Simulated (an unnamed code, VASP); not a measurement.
## Cross-check of TlBiSe2 between VASP and the unnamed code

Aim: how closely do two programs agree when they are given the same cell, functional and k mesh? The cell is taken from a series of runs on this material, whose earlier steps may have relaxed, scaled, displaced or heated it; both programs get it as it stands.

Program: the unnamed code. Level of theory: plane waves, with VASP 6.6.1 beside it; HSE06. Results are calculated unless marked as measured.

**1. The structure**

It takes space group R-3m (No. 166, trigonal). The conventional cell has a = 4.208 Å, b = 4.208 Å, c = 21.697 Å, α = 90.00°, β = 90.00°, γ = 120.00°. Nearest to Tl lie 6 Se at 3.13 Å. Nearest to Bi lie 6 Se at 2.93 Å. Nearest to Se lie 3 Bi at 2.93 Å and 3 Tl at 3.13 Å. Farther neighbours and most contacts between anions are not listed.

**2. VASP: single point, HSE06**

A single point takes one fixed geometry, so differences don't come from the geometry; what else differs is listed under the comparison.

Lines of VASP's logs that name or quote its potential files are left out.

The run reads the wave functions of an earlier VASP run, which isn't shown here.

File INCAR:

```
SYSTEM = TlBiSe2
PREC = Accurate
ENCUT = 400
EDIFF = 1E-06
NELM = 100
ISMEAR = 0
SIGMA = 0.01
LREAL = .FALSE.
ALGO = Normal
LHFCALC = .TRUE.
AEXX = 0.25
GGA = PE
HFSCREEN = 0.208
LASPH = .TRUE.
NBANDS = 26
PRECFOCK = Fast
LORBIT = 11
LWAVE = .FALSE.
LCHARG = .FALSE.
KPAR = 8
ISIF = 2
```

File POSCAR:

```
TlBiSe2
1.0
    2.1038350794      1.2146497494      7.2324948182
   -2.1038350794      1.2146497494      7.2324948182
    0.0000000000     -2.4292994988      7.2324948182
Tl Bi Se
1 1 2
Direct
    0.5000000000      0.5000000000      0.5000000000
    0.0000000000      0.0000000000      0.0000000000
    0.7421115537      0.7421115537      0.7421115537
    0.2578884463      0.2578884463      0.2578884463
```

File KPOINTS:

```
Automatic mesh
0
Gamma
4 4 4
0 0 0
```

Potentials, in the order of the species: Tl_d, Bi_d and Se (PBE family, release 64).

Started as:

```sh
$ mpirun -np 8 vasp_std
```

Numbers of over 12 decimals in the logs are rounded to 6 here.

What it wrote:

```text
[banner, memory and clock lines left out]
running    8 mpi-ranks, on    1 nodes
 distrk:  each k-point on    1 cores,    8 groups
 distr:  one band on    1 cores,    1 groups

 POSCAR found type information on POSCAR TlBiSe
 POSCAR found :  3 types and       4 ions
|                                                                             |
|           W    W    AA    RRRRR   N    N  II  N    N   GGGG   !!!           |
|           W    W   A  A   R    R  NN   N  II  NN   N  G    G  !!!           |
|           W    W  A    A  R    R  N N  N  II  N N  N  G       !!!           |
|           W WW W  AAAAAA  RRRRR   N  N N  II  N  N N  G  GGG   !            |
|           WW  WW  A    A  R   R   N   NN  II  N   NN  G    G                |
|           W    W  A    A  R    R  N    N  II  N    N   GGGG   !!!           |
|                                                                             |
|     For optimal performance we recommend to set                             |
|       NCORE = 2 up to number-of-cores-per-socket                            |
|     NCORE specifies how many cores store one orbital (NPAR=cpu/NCORE).      |
|     This setting can greatly improve the performance of VASP for DFT.       |
|     The default, NCORE=1 might be grossly inefficient on modern             |
|     multi-core architectures or massively parallel machines. Do your        |
|     Unfortunately you need to use the default for GW and RPA                |
|     calculations (for HF NCORE is supported but not extensively tested      |
|     yet).                                                                   |
|                                                                             |

 LDA part: xc-table for (Slater+PW92), standard interpolation
 found WAVECAR, reading the header
 POSCAR, INCAR and KPOINTS ok, starting setup
 FFT: planning ... GRIDC
 FFT: planning ... GRID_SOFT
 FFT: planning ... GRID
 reading WAVECAR
 the WAVECAR file was read successfully
 initial charge from wavefunction
 entering main loop
       N       E                     dE             d eps       ncg     rms          rms(c)
DAV:   1    -0.177168699982E+02   -0.17717E+02   -0.99267E-01   678   0.756E+00    0.209E+00
DAV:   2    -0.177305909130E+02   -0.13721E-01   -0.96090E-02   852   0.150E+00    0.123E+00
DAV:   3    -0.177279335140E+02    0.26574E-02   -0.93403E-03   908   0.627E-01    0.699E-01
DAV:   4    -0.177275930083E+02    0.34051E-03   -0.19182E-03   784   0.229E-01    0.389E-01
DAV:   5    -0.177274695533E+02    0.12346E-03   -0.20363E-04   780   0.877E-02    0.222E-01
DAV:   6    -0.177274142456E+02    0.55308E-04   -0.58139E-05   772   0.495E-02    0.118E-01
DAV:   7    -0.177274010163E+02    0.13229E-04   -0.20646E-05   762   0.238E-02    0.603E-02
DAV:   8    -0.177273980394E+02    0.29769E-05   -0.34964E-06   728   0.107E-02    0.314E-02
DAV:   9    -0.177273979450E+02    0.94324E-07   -0.12065E-06   498   0.693E-03
   1 F= -.17727398E+02 E0= -.17727398E+02  d E =-.329041E-21
```

From OUTCAR (step 2):

```text
ion  position               nearest neighbor table
   1  0.500  0.500  0.500-   4 3.13   3 3.13   4 3.13   4 3.13   3 3.13   3 3.13
   2  0.000  0.000  0.000-   3 2.93   4 2.93   3 2.93   3 2.93   4 2.93   4 2.93
   3  0.742  0.742  0.742-   2 2.93   2 2.93   2 2.93   1 3.13   1 3.13   1 3.13
   4  0.258  0.258  0.258-   2 2.93   2 2.93   2 2.93   1 3.13   1 3.13   1 3.13

  LATTYP: Found a trigonal (rhomboedric) cell.
 ALAT       =     7.6295791070
 COS(alpha) =     0.8479269629

 Subroutine GETGRP returns: Found 12 space group operations
 (whereof 12 operations were pure point group operations)

The static configuration has the point symmetry D_3d.

 Found     13 irreducible k-points:

   k-points           NKPTS =     13   k-points in BZ     NKDIM =     64   number of bands    NBANDS=     26

   dimension x,y,z NGX =    50 NGY =   50 NGZ =   50
   dimension x,y,z NGXF=   100 NGYF=  100 NGZF=  100

   ENCUT  =  400.0 eV  29.40 Ry    5.42 a.u.  12.44 12.44 12.44*2*pi/ulx,y,z

   NELECT =      40.0000    total number of electrons

 k-points in reciprocal lattice and weights: Automatic mesh
   0.00000000  0.00000000  0.00000000       0.016
   0.25000000  0.00000000  0.00000000       0.094
   0.50000000  0.00000000  0.00000000       0.047
   0.25000000  0.25000000  0.00000000       0.094
   0.50000000  0.25000000  0.00000000       0.188
  -0.25000000  0.25000000  0.00000000       0.094
   0.50000000  0.50000000  0.00000000       0.047
   0.25000000  0.25000000  0.25000000       0.031
   0.50000000  0.25000000  0.25000000       0.094
  -0.25000000  0.25000000  0.25000000       0.094
   0.50000000  0.50000000  0.25000000       0.094
  -0.25000000  0.50000000  0.25000000       0.094
   0.50000000  0.50000000  0.50000000       0.016

  exchange ACFDT corr.  =         0.00000000  see jH, gK, PRB 81, 115126

 average (electrostatic) potential at core
       1 -77.8835       2-100.1643       3 -49.1409       4 -49.1409

 E-fermi :   5.4041

 k-point     1 :       0.0000    0.0000    0.0000
  band No.  band energies     occupation
    ...
     16       2.5059      2.00000
     17       2.5059      2.00000
     18       3.2132      2.00000
     19       3.2132      2.00000
     20       5.3407      2.00000
     21       5.4694      0.00000
     22       6.9259      0.00000
     23       6.9259      0.00000
     24      11.1100      0.00000
     25      11.6285      0.00000
    ...

 k-point     2 :       0.2500    0.0000    0.0000
  band No.  band energies     occupation
    ...
     16       1.7110      2.00000
     17       2.2869      2.00000
     18       2.9173      2.00000
     19       3.4309      2.00000
     20       4.0937      2.00000
     21       7.3300      0.00000
     22       7.5522      0.00000
     23       8.0373      0.00000
     24      10.0161      0.00000
     25      10.5822      0.00000
    ...

 k-point     3 :       0.5000    0.0000    0.0000
  band No.  band energies     occupation
    ...
     16       1.1610      2.00000
     17       1.5237      2.00000
     18       2.5361      2.00000
     19       2.6085      2.00000
     20       2.6303      2.00000
     21       8.0071      0.00000
     22       8.6678      0.00000
     23       8.8849      0.00000
     24       9.9243      0.00000
     25      10.3872      0.00000
    ...

  Total        2.1473772      2.1473772      2.4293508      0.0000000      0.0000000      0.0000000
  in kB       31.0253570     31.0253570     35.0993181      0.0000000      0.0000000      0.0000000
  external PRESSURE =      32.3833440 kB  Pullay stress =       0.0000000 kB

  energy-cutoff  :      400.00
  volume of cell :      110.89
      direct lattice vectors                 reciprocal lattice vectors
     2.103835079  1.214649749  7.232494818     0.237661214  0.137213766  0.046088292
    -2.103835079  1.214649749  7.232494818    -0.237661214  0.137213766  0.046088292
     0.000000000 -2.429299499  7.232494818     0.000000000 -0.274427532  0.046088292

 POSITION                                       TOTAL-FORCE (eV/Angst)
 -----------------------------------------------------------------------------------
      0.00000      0.00000     10.84874         0.000000      0.000000      0.000000
      0.00000      0.00000      0.00000        -0.000000      0.000000      0.000000
      0.00000      0.00000     16.10195         0.000000      0.000000     -0.179979
      0.00000      0.00000      5.59553         0.000000      0.000000      0.179979
 -----------------------------------------------------------------------------------
    total drift:                                0.000001     -0.000001     -0.000001

  FREE ENERGIE OF THE ION-ELECTRON SYSTEM (eV)
  ---------------------------------------------------
  free  energy   TOTEN  =       -17.7273979450 eV

  energy  without entropy=      -17.7273979450  energy(sigma->0) =      -17.72739795

 total charge
# of ion       s       p       d       tot
------------------------------------------
    1        1.292   0.229   9.689  11.210
    2        1.684   1.005   9.974  12.664
    3        1.488   2.368   0.022   3.879
    4        1.488   2.368   0.022   3.879
--------------------------------------------------
tot          5.952   5.971  19.708  31.631

[... 3 further parts left out ...]
```

The gap is read on the k-mesh alone, so it is an upper bound where the band edges lie off the mesh. The k-mesh is coarse for exact exchange; levels may shift by about 0.1 eV on a finer one. The PAW data sets were made with PBE, which is usual practice but a small mismatch for other functionals.

(Continued in part 2 of 2.)

[Lines on the potential files, build, host, timing and source positions are cut from VASP's logs without a mark.]

[Logs are printed without paths, hosts, clocks, repeated set-up lines and the standing remarks that a program may print on its own settings, such as how far it seeks lower states.]

[Hosts, paths, dates, database ids (printed as entryN), source tags and the programs' standing remarks are cut or masked in the printed files.]

[VASP runs that did not converge can be left out without a line of their own.]
